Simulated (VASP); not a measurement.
# Rb3GaBr6 (Fm-3m) in VASP: single point with r2SCAN

Aim: the single point of Rb3GaBr6 with r2SCAN.

Everything below comes from runs of VASP 6.6.1. Logs are shortened: lines on timing, memory, paths and dates and some standing lists are left out, and cuts for length are marked.

### Step 1. The cell of the first run

It takes space group Fm-3m (No. 225, cubic). The conventional cell has a = 11.609 Å, b = 11.609 Å, c = 11.609 Å, α = 90.00°, β = 90.00°, γ = 90.00°. Rb (site symmetry -43m) has 12 Br at 4.11 Å and 4 Rb at 5.03 Å and 4 Ga at 5.03 Å within 5.4 Å. Rb (site symmetry m-3m) has 6 Br at 3.11 Å within 4.1 Å. Within 3.6 Å of Ga (site symmetry m-3m) lie 6 Br at 2.69 Å. Within 3.6 Å of Br (site symmetry 4mm) lie 1 Ga at 2.69 Å and 1 Rb at 3.11 Å.

### Step 2. Single point, r2SCAN (functional r2SCAN, strained)

The input, POSCAR:

```
Rb3GaBr6
1.0
    0.0000000000      5.8047451795      5.8047451795
    5.8047451795      0.0000000000      5.8047451795
    5.8047451795      5.8047451795      0.0000000000
Rb Ga Br
3 1 6
Direct
    0.7500000000      0.7500000000      0.7500000000
    0.2500000000      0.2500000000      0.2500000000
    0.5000000000      0.5000000000      0.5000000000
    0.0000000000      0.0000000000      0.0000000000
    0.7678876243      0.2321123757      0.2321123757
    0.2321123757      0.2321123757      0.7678876243
    0.2321123757      0.7678876243      0.7678876243
    0.2321123757      0.7678876243      0.2321123757
    0.7678876243      0.2321123757      0.7678876243
    0.7678876243      0.7678876243      0.2321123757
```

The input, INCAR.step1:

```
PREC = Accurate
ENCUT = 520
ISMEAR = 0
SIGMA = 0.02
LREAL = False
LASPH = True
NELM = 80
NBANDS = 52
GGA = PE
ALGO = Normal
EDIFF = 1E-4
LWAVE = True
LCHARG = False
```

The input, INCAR.step2:

```
PREC = Accurate
ENCUT = 520
EDIFF = 1E-6
ISMEAR = 0
SIGMA = 0.02
LREAL = False
LASPH = True
NELM = 80
ALGO = Normal
ISIF = 2
LWAVE = False
LCHARG = False
METAGGA = R2SCAN
LMIXTAU = True
NBANDS = 52
ISTART = 1
```

The input, KPOINTS:

```
regular mesh
0
Gamma
  4 4 4
```

Potentials or basis: VASP PAW PBE potentials, release 64 (Rb_sv, Ga_d, Br).

Run with:

```bash
> cat potpaw_PBE.64/Rb_sv/POTCAR potpaw_PBE.64/Ga_d/POTCAR potpaw_PBE.64/Br/POTCAR > POTCAR
> cp INCAR.step1 INCAR
> mpirun -np 1 vasp_std > vasp.out
> cp INCAR.step2 INCAR
> mpirun -np 1 vasp_std > vasp.out
```

OUTCAR:

```text
PREC = Accurate
   ENCUT = 520
   EDIFF = 1E-6
   ISMEAR = 0
   LREAL = False
   LASPH = True
   NELM = 80
   ISIF = 2
   METAGGA = R2SCAN
   ISTART = 1

 ion  position               nearest neighbor table
   1  0.750  0.750  0.750-   7 4.11   9 4.11  10 4.11   5 4.11   8 4.11  10 4.11   5 4.11   6 4.11
                             9 4.11   6 4.11   7 4.11   8 4.11   3 5.03   3 5.03   3 5.03   3 5.03
   2  0.250  0.250  0.250-   5 4.11   9 4.11  10 4.11   7 4.11   8 4.11  10 4.11   6 4.11   7 4.11
                             9 4.11   5 4.11   6 4.11   8 4.11   3 5.03   3 5.03   3 5.03   3 5.03
   3  0.500  0.500  0.500-   5 3.11   6 3.11   7 3.11   8 3.11   9 3.11  10 3.11   2 5.03   2 5.03
                             1 5.03   2 5.03   2 5.03   1 5.03   1 5.03   1 5.03
   4  0.000  0.000  0.000-   5 2.69   6 2.69   7 2.69   8 2.69   9 2.69  10 2.69
   5  0.768  0.232  0.232-   4 2.69   3 3.11   2 4.11   1 4.11   1 4.11   2 4.11
   6  0.232  0.232  0.768-   4 2.69   3 3.11   2 4.11   1 4.11   1 4.11   2 4.11
   7  0.232  0.768  0.768-   4 2.69   3 3.11   1 4.11   1 4.11   2 4.11   2 4.11
   8  0.232  0.768  0.232-   4 2.69   3 3.11   2 4.11   1 4.11   1 4.11   2 4.11
   9  0.768  0.232  0.768-   4 2.69   3 3.11   1 4.11   1 4.11   2 4.11   2 4.11
  10  0.768  0.768  0.232-   4 2.69   3 3.11   1 4.11   1 4.11   2 4.11   2 4.11

  LATTYP: Found a face centered cubic cell.
 ALAT       =    11.6094903590

  Lattice vectors:

 A1 = (   0.0000000000,   5.8047451795,   5.8047451795)
 A2 = (   5.8047451795,   0.0000000000,   5.8047451795)
 A3 = (   5.8047451795,   5.8047451795,   0.0000000000)

Analysis of symmetry for initial positions (statically):
=====================================================================
 Subroutine PRICEL returns:
 Original cell was already a primitive cell.

 Routine SETGRP: Setting up the symmetry group for a
 face centered cubic supercell.

 Subroutine GETGRP returns: Found 48 space group operations
 (whereof 48 operations were pure point group operations)
 out of a pool of 48 trial point group operations.

The static configuration has the point symmetry O_h .

Analysis of symmetry for dynamics (positions and initial velocities):
=====================================================================
 Subroutine PRICEL returns:
 Original cell was already a primitive cell.

 Routine SETGRP: Setting up the symmetry group for a
 face centered cubic supercell.

 Subroutine GETGRP returns: Found 48 space group operations
[... 111 lines left out ...]
   TEBEG  =    0.0;   TEEND  =   0.0 temperature during run
   PSTRESS=    0.0 pullay stress
   NELECT =      82.0000    total number of electrons
   NUPDOWN=      -1.0000    fix difference up-down
   EMIN   =  10.00;   EMAX   =-10.00  energy-range for DOS
   EFERMI =   0.00;   METHOD = LEGACY
   ISMEAR =     0;   SIGMA  =   0.02  broadening in eV -4-tet -1-fermi 0-gaus
   EFERMI_NEDOS =   21; number of points for ismear=-14 and -15
   IALGO  =     38    algorithm
   IMIX   =      4    mixing-type and parameters
     AMIX     =   0.40;   BMIX     =  1.00
     AMIX_MAG =   1.60;   BMIX_MAG =  1.00
  volume/ion in A,a.u.               =      39.12       263.98
  Fermi-wavevector in a.u.,A,eV,Ry     =   0.972493  1.837744 12.867598  0.945742
  Thomas-Fermi vector in A             =   2.102796
   LORBIT       =      0    0 simple, 1 ext, 2 COOP (PROOUT), +10 PAW based schemes
   METAGGA = R2SCAN    functional components
   LHFCALC =     F    Hartree Fock is set to
   AEXX    =    0.0000 exact exchange contribution
   IVDW    =     0    specifies the selected vdW correction
   LEPSILON=     F    determine dielectric tensor
   LRPA    =     F    only Hartree local field effects (RPA)
 non-spin polarized calculation
 Gauss-broadening in eV      SIGMA  =   0.02
  energy-cutoff  :      520.00
  volume of cell :      391.18
 maximum number of plane-waves:     10560
 NGX is ok and might be reduce to    64
   NGX = 31   NGY = 31   NGZ = 31

 number of electron      81.9999988 magnetization

 Free energy of the ion-electron system (eV)
  ---------------------------------------------------
  ext. energy  EPLUGINS =         0.00000000
  ---------------------------------------------------
  free energy    TOTEN  =      -147.38266905 eV

  energy without entropy =     -147.38266905  energy(sigma->0) =     -147.38266905

 E-fermi :  -1.5383     XC(G=0):  -7.6627

 val. band max:       -1.6247908000   @ k =   0.0000   0.0000   0.0000
 cond. band min:       0.3431425370   @ k =   0.0000   0.0000   0.0000
 fundamental gap:      1.9679333371
 Fermi energy:        -1.5382966816

 k-point     1 :       0.0000    0.0000    0.0000
  band No.  band energies     occupation
      1     -27.8426      2.00000
      2     -27.8421      2.00000
      3     -27.0143      2.00000
      4     -16.2745      2.00000
      5     -16.2745      2.00000
      6     -16.1282      2.00000
[... 429 lines left out ...]
     51       6.3751      0.00000
     52       6.5458      0.00000

------------------------ aborting loop because EDIFF is reached ----------------------------------------

  FORCE on cell =-STRESS in cart. coord.  units (eV):
  Direction    XX          YY          ZZ          XY          YZ          ZX
  --------------------------------------------------------------------------------------
  -------------------------------------------------------------------------------------
  Total       -4.0310988     -4.0310988     -4.0310988      0.0000000      0.0000000     -0.0000000
  in kB      -16.5102842    -16.5102842    -16.5102842      0.0000000      0.0000000     -0.0000000
  external PRESSURE =     -16.5102842 kB  Pullay stress =       0.0000000 kB

 VOLUME and BASIS-vectors are now :
 -----------------------------------------------------------------------------
  energy-cutoff  :      520.00
  volume of cell :      391.18
      direct lattice vectors                 reciprocal lattice vectors
     0.000000000  5.804745180  5.804745180    -0.086136425  0.086136425  0.086136425
     5.804745180  0.000000000  5.804745180     0.086136425 -0.086136425  0.086136425
     5.804745180  5.804745180  0.000000000     0.086136425  0.086136425 -0.086136425

 POSITION                                       TOTAL-FORCE (eV/Angst)
 -----------------------------------------------------------------------------------
      8.70712      8.70712      8.70712         0.000000     -0.000000      0.000000
      2.90237      2.90237      2.90237        -0.000000     -0.000000      0.000000
      5.80475      5.80475      5.80475         0.000000     -0.000000      0.000000
      0.00000      0.00000      0.00000         0.000000     -0.000000      0.000000
      2.69471      5.80475      5.80475        -1.116524     -0.000000      0.000000
      5.80475      5.80475      2.69471         0.000000     -0.000000     -1.116524
      8.91478      5.80475      5.80475         1.116524     -0.000000      0.000000
      5.80475      2.69471      5.80475         0.000000     -1.116524      0.000000
      5.80475      8.91478      5.80475         0.000000      1.116524      0.000000
      5.80475      5.80475      8.91478         0.000000     -0.000000      1.116524
 -----------------------------------------------------------------------------------
    total drift:                               -0.000000     -0.000000      0.000000

  FREE ENERGIE OF THE ION-ELECTRON SYSTEM (eV)
  ---------------------------------------------------
  free  energy   TOTEN  =      -147.3826690536 eV

  energy  without entropy=     -147.3826690536  energy(sigma->0) =     -147.38266905
```

OUTCAR.step1:

```text
PREC = Accurate
   ENCUT = 520
   ISMEAR = 0
   LREAL = False
   LASPH = True
[... 676 lines left out ...]
      8.91478      5.80475      5.80475         0.951903      0.000000     -0.000000
      5.80475      2.69471      5.80475        -0.000000     -0.951903     -0.000000
      5.80475      8.91478      5.80475        -0.000000      0.951903     -0.000000
      5.80475      5.80475      8.91478        -0.000000      0.000000      0.951903
 -----------------------------------------------------------------------------------
    total drift:                               -0.000000     -0.000000      0.000000

  FREE ENERGIE OF THE ION-ELECTRON SYSTEM (eV)
  ---------------------------------------------------
  free  energy   TOTEN  =       -28.4694237426 eV

  energy  without entropy=      -28.4694237426  energy(sigma->0) =      -28.46942374
```

It took 17 min on 1 thread of AMD EPYC 7R13 (Zen 3), shared host; peak memory 0.69 GiB.

Results:

* Free energy: -147.3827 eV
* Pressure: -1.7 GPa
* Largest force: 1.117 eV/Å
* Band gap on the k mesh: 1.97 eV, direct

Forces on the atoms (eV/Å):
```
Rb   0.000  0.000  0.000
Rb   0.000  0.000  0.000
Rb   0.000  0.000  0.000
Ga   0.000  0.000  0.000
Br  -1.117  0.000  0.000
Br   0.000  0.000 -1.117
Br   1.117  0.000  0.000
Br   0.000 -1.117  0.000
Br   0.000  1.117  0.000
Br   0.000  0.000  1.117
```

Caveat: the cell differs from its parent crystal (functional r2SCAN, strained); the PAW data sets were made with another functional, which shifts forces and pressure a little. A k mesh can miss the band edges.
